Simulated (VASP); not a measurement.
# Cu2O (Cuprite): structure and properties in VASP, part 4 of 5

How well does r2SCAN reproduce what experiment finds for Cu2O (Cuprite)? The cell is relaxed first, and properties follow on it. Left out of this account: 1 further run (core levels: core levels are not valid at this level). The start is a cell from a database of measured crystal structures.

VASP 6.6.1, plane waves and PAW; the level of theory is named at each step.

So far, gap on the k-mesh (eV): step 2 (full relaxation (r2SCAN)) 0.765; step 5 (density of states (r2SCAN)) 0.765. The relaxed cell has a = 4.260 Å (conventional setting).

The database entry behind the starting cell differs from later determinations by our own check (0.1 to 0.3 % short, probably kX units), so it need not match the best structure at ambient conditions.

**7. Independent-particle dielectric function (r2SCAN)**

Level of this step: r2SCAN; plane waves and PAW (Cu, O) (VASP).

LOPTICS sums transitions from filled to empty bands. The mesh is finer than in the run before. NBANDS is raised for it.

The input, INCAR:

```
SYSTEM = Cu2O
PREC = Accurate
ENCUT = 520
EDIFF = 1E-06
NELM = 100
ISMEAR = 0
SIGMA = 0.05
LREAL = .FALSE.
ALGO = Normal
METAGGA = R2SCAN
LASPH = .TRUE.
NBANDS = 76
LORBIT = 11
LWAVE = .FALSE.
LCHARG = .FALSE.
KPAR = 4
LOPTICS = .TRUE.
NEDOS = 1500
CSHIFT = 0.1
```

The input, POSCAR:

```
Cu2O
1.0
    4.2600000000      0.0000000000      0.0000000000
    0.0000000000      4.2600000000      0.0000000000
    0.0000000000      0.0000000000      4.2600000000
Cu O
4 2
Direct
    0.2500000000      0.2500000000      0.2500000000
    0.2500000000      0.7500000000      0.7500000000
    0.7500000000      0.7500000000      0.2500000000
    0.7500000000      0.2500000000      0.7500000000
    0.0000000000      0.0000000000      0.0000000000
    0.5000000000      0.5000000000      0.5000000000
```

The input, KPOINTS:

```
Automatic mesh
0
Gamma
8 8 8
0 0 0
```

PAW data sets: Cu and O (PBE family, release 64).

The run is started by

```bash
$ mpirun -np 4 vasp_std
```

Output:

```text
[... set-up lines as in an earlier step ...]
 entering main loop
       N       E                     dE             d eps       ncg     rms          rms(c)
DAV:   1     0.535693797607E+03    0.53569E+03   -0.18721E+04  6744   0.118E+03
DAV:   2     0.459486662453E+02   -0.48975E+03   -0.41784E+03  5320   0.293E+02
DAV:   3    -0.694394932442E+02   -0.11539E+03   -0.10230E+03  5680   0.123E+02
DAV:   4    -0.757135717328E+02   -0.62741E+01   -0.61941E+01  6212   0.351E+01
DAV:   5    -0.758084079730E+02   -0.94836E-01   -0.94789E-01  6300   0.470E+00    0.184E+01
DAV:   6    -0.626176022997E+02    0.13191E+02   -0.21413E+01  7480   0.774E+01    0.141E+01
DAV:   7    -0.580695911225E+02    0.45480E+01   -0.65842E+00  7276   0.441E+01    0.274E+00
DAV:   8    -0.582043709686E+02   -0.13478E+00   -0.46861E-01  8072   0.590E+00    0.152E+00
DAV:   9    -0.582222037846E+02   -0.17833E-01   -0.70600E-02  7164   0.177E+00    0.763E-01
DAV:  10    -0.582100265426E+02    0.12177E-01   -0.34407E-02  6772   0.201E+00    0.269E-01
DAV:  11    -0.582094885046E+02    0.53804E-03   -0.27977E-03  7864   0.873E-01    0.120E-01
DAV:  12    -0.582093275492E+02    0.16096E-03   -0.66922E-04  7340   0.172E-01    0.627E-02
DAV:  13    -0.582092630919E+02    0.64457E-04   -0.13788E-04  7804   0.132E-01    0.168E-02
DAV:  14    -0.582092567275E+02    0.63645E-05   -0.32181E-05  7580   0.329E-02    0.293E-03
DAV:  15    -0.582092555480E+02    0.11795E-05   -0.13922E-06  5652   0.596E-03    0.160E-03
DAV:  16    -0.582092553905E+02    0.15750E-06   -0.11464E-07  3060   0.463E-03
   1 F= -.58209255E+02 E0= -.58209255E+02  d E =-.276886E-13
 optical routines
 imaginary and real dielectric function
 direction            1
 direction            2
 direction            3
```

Wall time 1.8 min (4 MPI ranks of AMD EPYC 9R45, shared host); peak memory 1.6 GiB.

OUTCAR, selected parts (step 7):

```text
   k-points           NKPTS =     35   k-points in BZ     NKDIM =     35   number of bands    NBANDS=     76

   NELECT =      56.0000    total number of electrons

 E-fermi :   4.8306

 k-point     1 :       0.0000    0.0000    0.0000
  band No.  band energies     occupation
    ...
     24       2.9422      2.00000
     25       2.9422      2.00000
     26       4.5933      2.00000
     27       4.5933      2.00000
     28       4.5933      2.00000
     29       5.3584      0.00000
     30       6.1039      0.00000
     31       6.1039      0.00000
     32      13.0567      0.00000
     33      13.0567      0.00000
    ...

  Total       -0.0361818     -0.0361818     -0.0361818     -0.0000000      0.0000000     -0.0000000
  in kB       -0.7498461     -0.7498461     -0.7498461     -0.0000000      0.0000000     -0.0000000
  external PRESSURE =      -0.7498461 kB  Pullay stress =       0.0000000 kB

 POSITION                                       TOTAL-FORCE (eV/Angst)
 -----------------------------------------------------------------------------------
      1.06500      1.06500      1.06500         0.000000      0.000000     -0.000000
      1.06500      3.19500      3.19500        -0.000000      0.000000      0.000000
      3.19500      3.19500      1.06500         0.000000     -0.000000      0.000000
      3.19500      1.06500      3.19500        -0.000000      0.000000      0.000000
      0.00000      0.00000      0.00000         0.000000     -0.000000      0.000000
      2.13000      2.13000      2.13000         0.000000     -0.000000      0.000000
 -----------------------------------------------------------------------------------
    total drift:                               -0.000000      0.000000      0.000000

  FREE ENERGIE OF THE ION-ELECTRON SYSTEM (eV)
  ---------------------------------------------------
  free  energy   TOTEN  =       -58.2092553905 eV

  energy  without entropy=      -58.2092553905  energy(sigma->0) =      -58.20925539

 plasma frequency squared (from intraband transitions) (eV^2)
  --------------------------------------------------------------------------------------
       0.000       0.000       0.000
       0.000       0.000       0.000
       0.000       0.000       0.000

[... 9 parts as in an earlier step ...]

[... 7 further parts left out ...]
```

With so small a gap the low-energy part of the spectrum hangs on the few k-points near the gap and is not converged. These are independent-particle spectra without excitons or local fields, and fine structure depends on the mesh and on CSHIFT.

Numbers from this step:

| Quantity | Value |
| --- | --- |
| SCF cycles | 16 |
| bands | 76 |
| irreducible k-points | 35 |
| Fermi energy | 4.831 eV |
| pressure | -0.07498 GPa |
| gap on the k-mesh | 0.7651 eV |
| least direct gap on the k-mesh | 0.7651 eV |

The imaginary dielectric function, xx has structure finer than the step of the table below, so its rows give means over 0.5 eV, whole bins alone (the curve runs from 0 to 25.0 eV). Peaks (eV: height): 3.42: 12.5, 3.90: 11.5.

The imaginary dielectric function, xx by photon energy; means over each step:

photon energy (eV), imaginary dielectric function, xx and a bar:
```
      0.5        0.1 
      1.0        0.2 
      1.5        1.6 ####
      2.0        2.7 #######
      2.5        4.1 ###########
      3.0        8.5 ########################
      3.5       10.6 #############################
      4.0       10.8 ##############################
      4.5        8.8 ########################
      5.0        5.6 ###############
      5.5        4.1 ###########
      6.0        3.5 ##########
      6.5        2.6 #######
      7.0        2.7 #######
      7.5        2.3 ######
      8.0        3.3 #########
      8.5        3.2 #########
      9.0        2.2 ######
      9.5        2.2 ######
     10.0        2.0 #####
     10.5        1.9 #####
     11.0        1.8 #####
     11.5        1.8 #####
     12.0        1.6 ####
     12.5        1.6 ####
     13.0        1.3 ###
     13.5        1.2 ###
     14.0        1.3 ###
     14.5        1.0 ###
     15.0        1.0 ###
     15.5        1.1 ###
     16.0        1.1 ###
     16.5        1.0 ###
     17.0        0.9 ##
     17.5        0.9 ##
     18.0        0.9 ##
     18.5        1.1 ###
     19.0        1.0 ##
     19.5        0.9 ##
     20.0        0.9 ##
     20.5        0.7 ##
     21.0        0.7 ##
     21.5        0.6 ##
     22.0        0.6 ##
     22.5        0.6 #
     23.0        0.5 #
     23.5        0.5 #
     24.0        0.6 #
     24.5        0.5 #
```

Table of real dielectric function, xx by photon energy:

photon energy (eV), real dielectric function, xx and a bar from the least value:
```
        0        8.1 #######################
        1        8.9 #########################
        2        9.7 ###########################
        3       11.0 ##############################
        4        2.9 ###########
        5       -2.0 
        6       -0.6 ###
        7        0.3 #####
        8        0.9 #######
        9        0.0 #####
       10        0.3 #####
       11        0.6 ######
       12        0.7 ######
       13        0.3 #####
       14        0.3 #####
       15        0.6 ######
       16        0.5 ######
       17        0.6 ######
       18        0.6 ######
       19        0.4 ######
       20        0.3 #####
       21        0.5 ######
       22        0.5 ######
       23        0.5 ######
       24        0.6 ######
```

The mean of ε2 over directions passes 5 % of its top at 1.35 eV, against a least direct gap of 0.77 eV on this mesh, so the first direct transitions are weak, forbidden or few.

**8. Starting orbitals for the hybrid**

A hybrid converges badly from random orbitals, so a cheap semilocal run writes a WAVECAR on the same mesh first.

The input, INCAR:

```
SYSTEM = Cu2O
PREC = Accurate
ENCUT = 520
EDIFF = 1E-05
NELM = 100
ISMEAR = 0
SIGMA = 0.05
LREAL = .FALSE.
ALGO = Normal
METAGGA = R2SCAN
LASPH = .TRUE.
NBANDS = 34
LORBIT = 11
LWAVE = .TRUE.
LCHARG = .FALSE.
KPAR = 2
NCORE = 2
```

POSCAR is that of step 7.

The input, KPOINTS:

```
Automatic mesh
0
Gamma
3 3 3
0 0 0
```

The run is started by

```bash
$ mpirun -np 4 vasp_std
```

Output:

```text
[banner, memory and clock lines left out]
running    4 mpi-ranks, on    1 nodes
 distrk:  each k-point on    2 cores,    2 groups
 distr:  one band on    2 cores,    1 groups

 POSCAR found type information on POSCAR CuO
 POSCAR found :  2 types and       6 ions
 [... a notice as in an earlier step ...]

 LDA part: xc-table for (None), standard interpolation
 POSCAR, INCAR and KPOINTS ok, starting setup
 FFT: planning ... GRIDC
 FFT: planning ... GRID_SOFT
 FFT: planning ... GRID
 WAVECAR not read
 entering main loop
       N       E                     dE             d eps       ncg     rms          rms(c)
DAV:   1     0.504916670696E+03    0.50492E+03   -0.26036E+04   272   0.265E+03
DAV:   2     0.190588910394E+02   -0.48586E+03   -0.47103E+03   272   0.486E+02
DAV:   3    -0.697137210270E+02   -0.88773E+02   -0.85305E+02   384   0.231E+02
DAV:   4    -0.756984971710E+02   -0.59848E+01   -0.59029E+01   412   0.654E+01
DAV:   5    -0.757609030828E+02   -0.62406E-01   -0.62268E-01   366   0.863E+00    0.183E+01
DAV:   6    -0.622464620714E+02    0.13514E+02   -0.76918E+01   332   0.172E+02    0.137E+01
DAV:   7    -0.579781382076E+02    0.42683E+01   -0.17181E+01   344   0.960E+01    0.345E+00
DAV:   8    -0.581827723852E+02   -0.20463E+00   -0.16674E+00   374   0.132E+01    0.159E+00
DAV:   9    -0.582308698176E+02   -0.48097E-01   -0.46539E-01   336   0.887E+00    0.165E+00
DAV:  10    -0.581782126386E+02    0.52657E-01   -0.27566E-01   332   0.103E+01    0.347E-01
DAV:  11    -0.581790494267E+02   -0.83679E-03   -0.11671E-02   382   0.132E+00    0.229E-01
DAV:  12    -0.581780270706E+02    0.10224E-02   -0.40234E-03   382   0.115E+00    0.416E-02
DAV:  13    -0.581780792348E+02   -0.52164E-04   -0.47367E-04   406   0.290E-01    0.288E-02
DAV:  14    -0.581780640518E+02    0.15183E-04   -0.46314E-05   292   0.153E-01    0.532E-03
DAV:  15    -0.581780636392E+02    0.41258E-06   -0.15055E-05   210   0.294E-02
   1 F= -.58178064E+02 E0= -.58178064E+02  d E =-.345097E-13
 writing wavefunctions
```

It took 11 s on 4 MPI ranks; peak memory 0.59 GiB.

Parts of OUTCAR (step 8):

```text
   k-points           NKPTS =      4   k-points in BZ     NKDIM =      4   number of bands    NBANDS=     34

   NELECT =      56.0000    total number of electrons

 E-fermi :   4.8564

 k-point     1 :       0.0000    0.0000    0.0000
  band No.  band energies     occupation
    ...
     24       2.9487      2.00000
     25       2.9487      2.00000
     26       4.6052      2.00000
     27       4.6052      2.00000
     28       4.6053      2.00000
     29       5.3712      0.00000
     30       6.1062      0.00000
     31       6.1062      0.00000
     32      13.0639      0.00000
     33      13.0639      0.00000
    ...

  Total        0.1657618      0.1657618      0.1657618     -0.0000000     -0.0000000     -0.0000000
  in kB        3.4353118      3.4353118      3.4353118     -0.0000000     -0.0000000     -0.0000000
  external PRESSURE =       3.4353118 kB  Pullay stress =       0.0000000 kB

 POSITION                                       TOTAL-FORCE (eV/Angst)
 -----------------------------------------------------------------------------------
      1.06500      1.06500      1.06500        -0.000000      0.000000      0.000000
      1.06500      3.19500      3.19500        -0.000000      0.000000     -0.000000
      3.19500      3.19500      1.06500         0.000000     -0.000000      0.000000
      3.19500      1.06500      3.19500        -0.000000     -0.000000     -0.000000
      0.00000      0.00000      0.00000        -0.000000      0.000000      0.000000
      2.13000      2.13000      2.13000        -0.000000      0.000000      0.000000
 -----------------------------------------------------------------------------------
    total drift:                               -0.000000      0.000000      0.000000

  FREE ENERGIE OF THE ION-ELECTRON SYSTEM (eV)
  ---------------------------------------------------
  free  energy   TOTEN  =       -58.1780636392 eV

  energy  without entropy=      -58.1780636392  energy(sigma->0) =      -58.17806364

[... 7 parts as in an earlier step ...]

[... 7 further parts left out ...]
```

Numbers from this step:

* SCF cycles: 15
* bands: 34
* irreducible k-points: 4
* free energy (TOTEN): -58.1781 eV
* Fermi energy: 4.856 eV
* pressure: 0.3435 GPa
* gap on the k-mesh: 0.7659 eV
* least direct gap on the k-mesh: 0.7659 eV

The run ends at a pressure of 0.34 GPa.

**9. Band structure (HSE06)**

This step: HSE06; plane waves and PAW (Cu, O) (VASP 6.6.1).

HSE06 mixes in a quarter of exact exchange at short range, at far higher cost; in semiconductors this cures much of the gap error, while metals seldom gain.

The input, INCAR:

```
SYSTEM = Cu2O
PREC = Accurate
ENCUT = 520
EDIFF = 1E-06
NELM = 100
ISMEAR = 0
SIGMA = 0.05
LREAL = .FALSE.
ALGO = Normal
LHFCALC = .TRUE.
AEXX = 0.25
GGA = PE
HFSCREEN = 0.2
LASPH = .TRUE.
NBANDS = 34
PRECFOCK = Fast
LORBIT = 11
LWAVE = .FALSE.
LCHARG = .FALSE.
KPAR = 2
```

POSCAR is that of step 8.

KPOINTS is that of step 8.

The input, KPOINTS_OPT:

```
Line mode
6
Line-mode
Reciprocal
  0.00000000   0.00000000   0.00000000 GAMMA
  0.00000000   0.50000000   0.00000000 X

  0.00000000   0.50000000   0.00000000 X
  0.50000000   0.50000000   0.00000000 M

  0.50000000   0.50000000   0.00000000 M
  0.00000000   0.00000000   0.00000000 GAMMA

  0.00000000   0.00000000   0.00000000 GAMMA
  0.50000000   0.50000000   0.50000000 R

  0.50000000   0.50000000   0.50000000 R
  0.00000000   0.50000000   0.00000000 X

  0.50000000   0.50000000   0.00000000 M
  0.50000000   0.50000000   0.50000000 R
```

The WAVECAR or CHGCAR of an earlier step is read.

The run is started by

```bash
$ mpirun -np 4 vasp_std
```

Output:

```text
[banner, memory and clock lines left out]
running    4 mpi-ranks, on    1 nodes
 distrk:  each k-point on    2 cores,    2 groups
 distr:  one band on    1 cores,    2 groups

 POSCAR found type information on POSCAR CuO
 POSCAR found :  2 types and       6 ions
 LDA part: xc-table for (Slater+PW92), standard interpolation
 found WAVECAR, reading the header
 POSCAR, INCAR and KPOINTS ok, starting setup
 FFT: planning ... GRIDC
 FFT: planning ... GRID_SOFT
 FFT: planning ... GRID
 reading WAVECAR
 the WAVECAR file was read successfully
 initial charge from wavefunction
 entering main loop
       N       E                     dE             d eps       ncg     rms          rms(c)
DAV:   1    -0.317439979456E+02   -0.31744E+02   -0.88003E-01   454   0.252E+01    0.199E+00
DAV:   2    -0.316880233226E+02    0.55975E-01   -0.69056E-01   332   0.177E+01    0.366E-01
DAV:   3    -0.316996496295E+02   -0.11626E-01   -0.24995E-02   438   0.199E+00    0.287E-01
DAV:   4    -0.316976316619E+02    0.20180E-02   -0.11929E-02   278   0.247E+00    0.137E-01
DAV:   5    -0.316976022019E+02    0.29460E-04   -0.79633E-04   404   0.434E-01    0.815E-02
DAV:   6    -0.316975141598E+02    0.88042E-04   -0.23084E-04   368   0.298E-01    0.413E-02
DAV:   7    -0.316974887999E+02    0.25360E-04   -0.53515E-05   364   0.135E-01    0.239E-02
DAV:   8    -0.316974792899E+02    0.95099E-05   -0.84133E-06   298   0.548E-02    0.154E-02
DAV:   9    -0.316974754141E+02    0.38758E-05   -0.25631E-06   180   0.204E-02    0.945E-03
DAV:  10    -0.316974738415E+02    0.15726E-05   -0.10662E-06   156   0.108E-02    0.578E-03
DAV:  11    -0.316974732173E+02    0.62420E-06   -0.40737E-07   148   0.757E-03
   1 F= -.31697473E+02 E0= -.31697473E+02  d E =-.252884E-16
 Start KPOINTS_OPT (optional k-point list driver)
k-point batch [1-4\36]
       N       E                     dE             ncg
DAV:   1     0.240652091384E+04    0.79544E+03      272
DAV:   2     0.204845106944E+03   -0.22017E+04      272
DAV:   3    -0.178989820426E+03   -0.38383E+03      374
DAV:   4    -0.215649635695E+03   -0.36660E+02      402
DAV:   5    -0.216765886380E+03   -0.11163E+01      406
DAV:   6    -0.216780457597E+03   -0.14571E-01      424
DAV:   7    -0.216780721697E+03   -0.26410E-03      416
DAV:   8    -0.216780728822E+03   -0.71251E-05      264
DAV:   9    -0.216780729198E+03   -0.37688E-06      248
[...]
k-point batch [33-36\36]
       N       E                     dE             ncg
DAV:   1     0.230948879584E+04   -0.55278E+04      272
DAV:   2     0.123139830857E+03   -0.21863E+04      276
DAV:   3    -0.193423047050E+03   -0.31656E+03      362
DAV:   4    -0.224197155301E+03   -0.30774E+02      412
DAV:   5    -0.225117381013E+03   -0.92023E+00      366
DAV:   6    -0.225127940285E+03   -0.10559E-01      366
DAV:   7    -0.225128095236E+03   -0.15495E-03      374
DAV:   8    -0.225128098404E+03   -0.31676E-05      270
DAV:   9    -0.225128098530E+03   -0.12622E-06      214
```

The job ended after 8.6 min (4 MPI ranks; peak memory 1.1 GiB).

Parts of OUTCAR (step 9):

```text
   k-points           NKPTS =      4   k-points in BZ     NKDIM =     27   number of bands    NBANDS=     34

   NELECT =      56.0000    total number of electrons

  exchange ACFDT corr.  =         0.00000000  see jH, gK, PRB 81, 115126

 E-fermi :   4.0398

 k-point     1 :       0.0000    0.0000    0.0000
  band No.  band energies     occupation
    ...
     24       1.4905      2.00000
     25       1.4905      2.00000
     26       3.7550      2.00000
     27       3.7550      2.00000
     28       3.7550      2.00000
     29       5.8082      0.00000
     30       6.2918      0.00000
     31       6.2918      0.00000
     32      13.8788      0.00000
     33      13.8788      0.00000
    ...

 POSITION                                       TOTAL-FORCE (eV/Angst)
 -----------------------------------------------------------------------------------
      1.06500      1.06500      1.06500        -0.000000     -0.000000      0.000000
      1.06500      3.19500      3.19500        -0.000000      0.000000      0.000000
      3.19500      3.19500      1.06500        -0.000000      0.000000     -0.000000
      3.19500      1.06500      3.19500         0.000000     -0.000000     -0.000000
      0.00000      0.00000      0.00000         0.000000     -0.000000     -0.000000
      2.13000      2.13000      2.13000        -0.000000      0.000000     -0.000000
 -----------------------------------------------------------------------------------
    total drift:                                0.000055      0.000010      0.000027

  FREE ENERGIE OF THE ION-ELECTRON SYSTEM (eV)
  ---------------------------------------------------
  free  energy   TOTEN  =       -31.6974732173 eV

  energy  without entropy=      -31.6974732173  energy(sigma->0) =      -31.69747322

[... 8 parts as in an earlier step ...]

[... 6 further parts left out ...]
```

The k-mesh is coarse for exact exchange; levels may shift by about 0.1 eV on a finer one.

Numbers from this step:

* SCF cycles: 11
* free energy (TOTEN): -31.70 eV
* Fermi energy: 4.040 eV
* least gap on mesh and path: 2.053 eV
* least direct gap on mesh and path: 2.053 eV

Electronic bands along the path, in eV, zero at the valence-band top; v1 is the highest filled band, c1 the lowest empty one:

```tsv
point	v4	v3	v2	v1	c1	c2	c3	c4
Γ	-2.26	0.00	0.00	0.00	2.05	2.54	2.54	10.12
0.40 of the way	-2.28	-1.09	-0.09	-0.09	2.43	3.14	3.67	9.29
X	-1.72	-1.72	-0.32	-0.32	3.86	3.86	5.68	5.68
0.60 of the way	-1.78	-1.78	-0.57	-0.57	3.70	3.70	5.49	5.49
M	-1.75	-1.75	-0.69	-0.69	3.40	3.40	5.54	5.54
0.60 of the way	-2.15	-1.25	-0.52	-0.17	2.74	3.72	4.20	7.88
Γ	-2.26	0.00	0.00	0.00	2.05	2.54	2.54	10.12
0.60 of the way	-1.72	-1.02	-1.02	-0.59	3.76	4.62	4.62	5.91
R	-0.90	-0.76	-0.76	-0.76	3.86	3.86	3.86	6.83
0.60 of the way	-1.89	-1.59	-0.59	-0.52	3.85	4.31	4.76	6.10
X	-1.72	-1.72	-0.32	-0.32	3.86	3.86	5.68	5.68
jump to M	-1.75	-1.75	-0.69	-0.69	3.40	3.40	5.54	5.54
0.40 of the way	-1.39	-1.39	-0.74	-0.74	3.09	4.76	5.05	5.05
R	-0.90	-0.76	-0.76	-0.76	3.86	3.86	3.86	6.83
```

Of the projections kept (Cu, O), the largest for each band there; the rest of the weight can lie on other orbitals:

```tsv
point	v4	v3	v2	v1	c1	c2	c3	c4
Γ	Cu 1.00	Cu 0.86	Cu 0.86	Cu 0.86	Cu 0.86	Cu 1.00	Cu 1.00	Cu 0.64
X	Cu 0.79	Cu 0.79	Cu 0.86	Cu 0.86	Cu 0.65	Cu 0.65	Cu 1.00	Cu 1.00
M	Cu 0.79	Cu 0.79	Cu 0.86	Cu 0.86	Cu 0.89	Cu 0.89	Cu 0.53	Cu 0.53
Γ	Cu 1.00	Cu 0.86	Cu 0.86	Cu 0.86	Cu 0.86	Cu 1.00	Cu 1.00	Cu 0.64
R	Cu 0.98	Cu 0.91	Cu 0.91	Cu 0.91	Cu 0.57	Cu 0.57	Cu 0.57	Cu 0.65
X	Cu 0.79	Cu 0.79	Cu 0.86	Cu 0.86	Cu 0.65	Cu 0.65	Cu 1.00	Cu 1.00
```

The gap moves by +1.29 eV against r2SCAN, which ran on another mesh.

[end of part 4 of 5]

[Lines on the potential files, build, host, timing and source positions are cut from VASP's logs without a mark.]

[Logs are printed without paths, hosts, clocks, repeated set-up lines and the standing remarks that a program may print on its own settings, such as how far it seeks lower states.]

[Hosts, paths, dates, database ids (printed as entryN), source tags and the programs' standing remarks are cut or masked in the printed files.]

[A measured line is paired with the nearest computed mode of its activity, which favours agreement.]

[In band tables of VASP the shares of atoms and orbitals are scaled to a sum of 1 inside the atoms' spheres.]
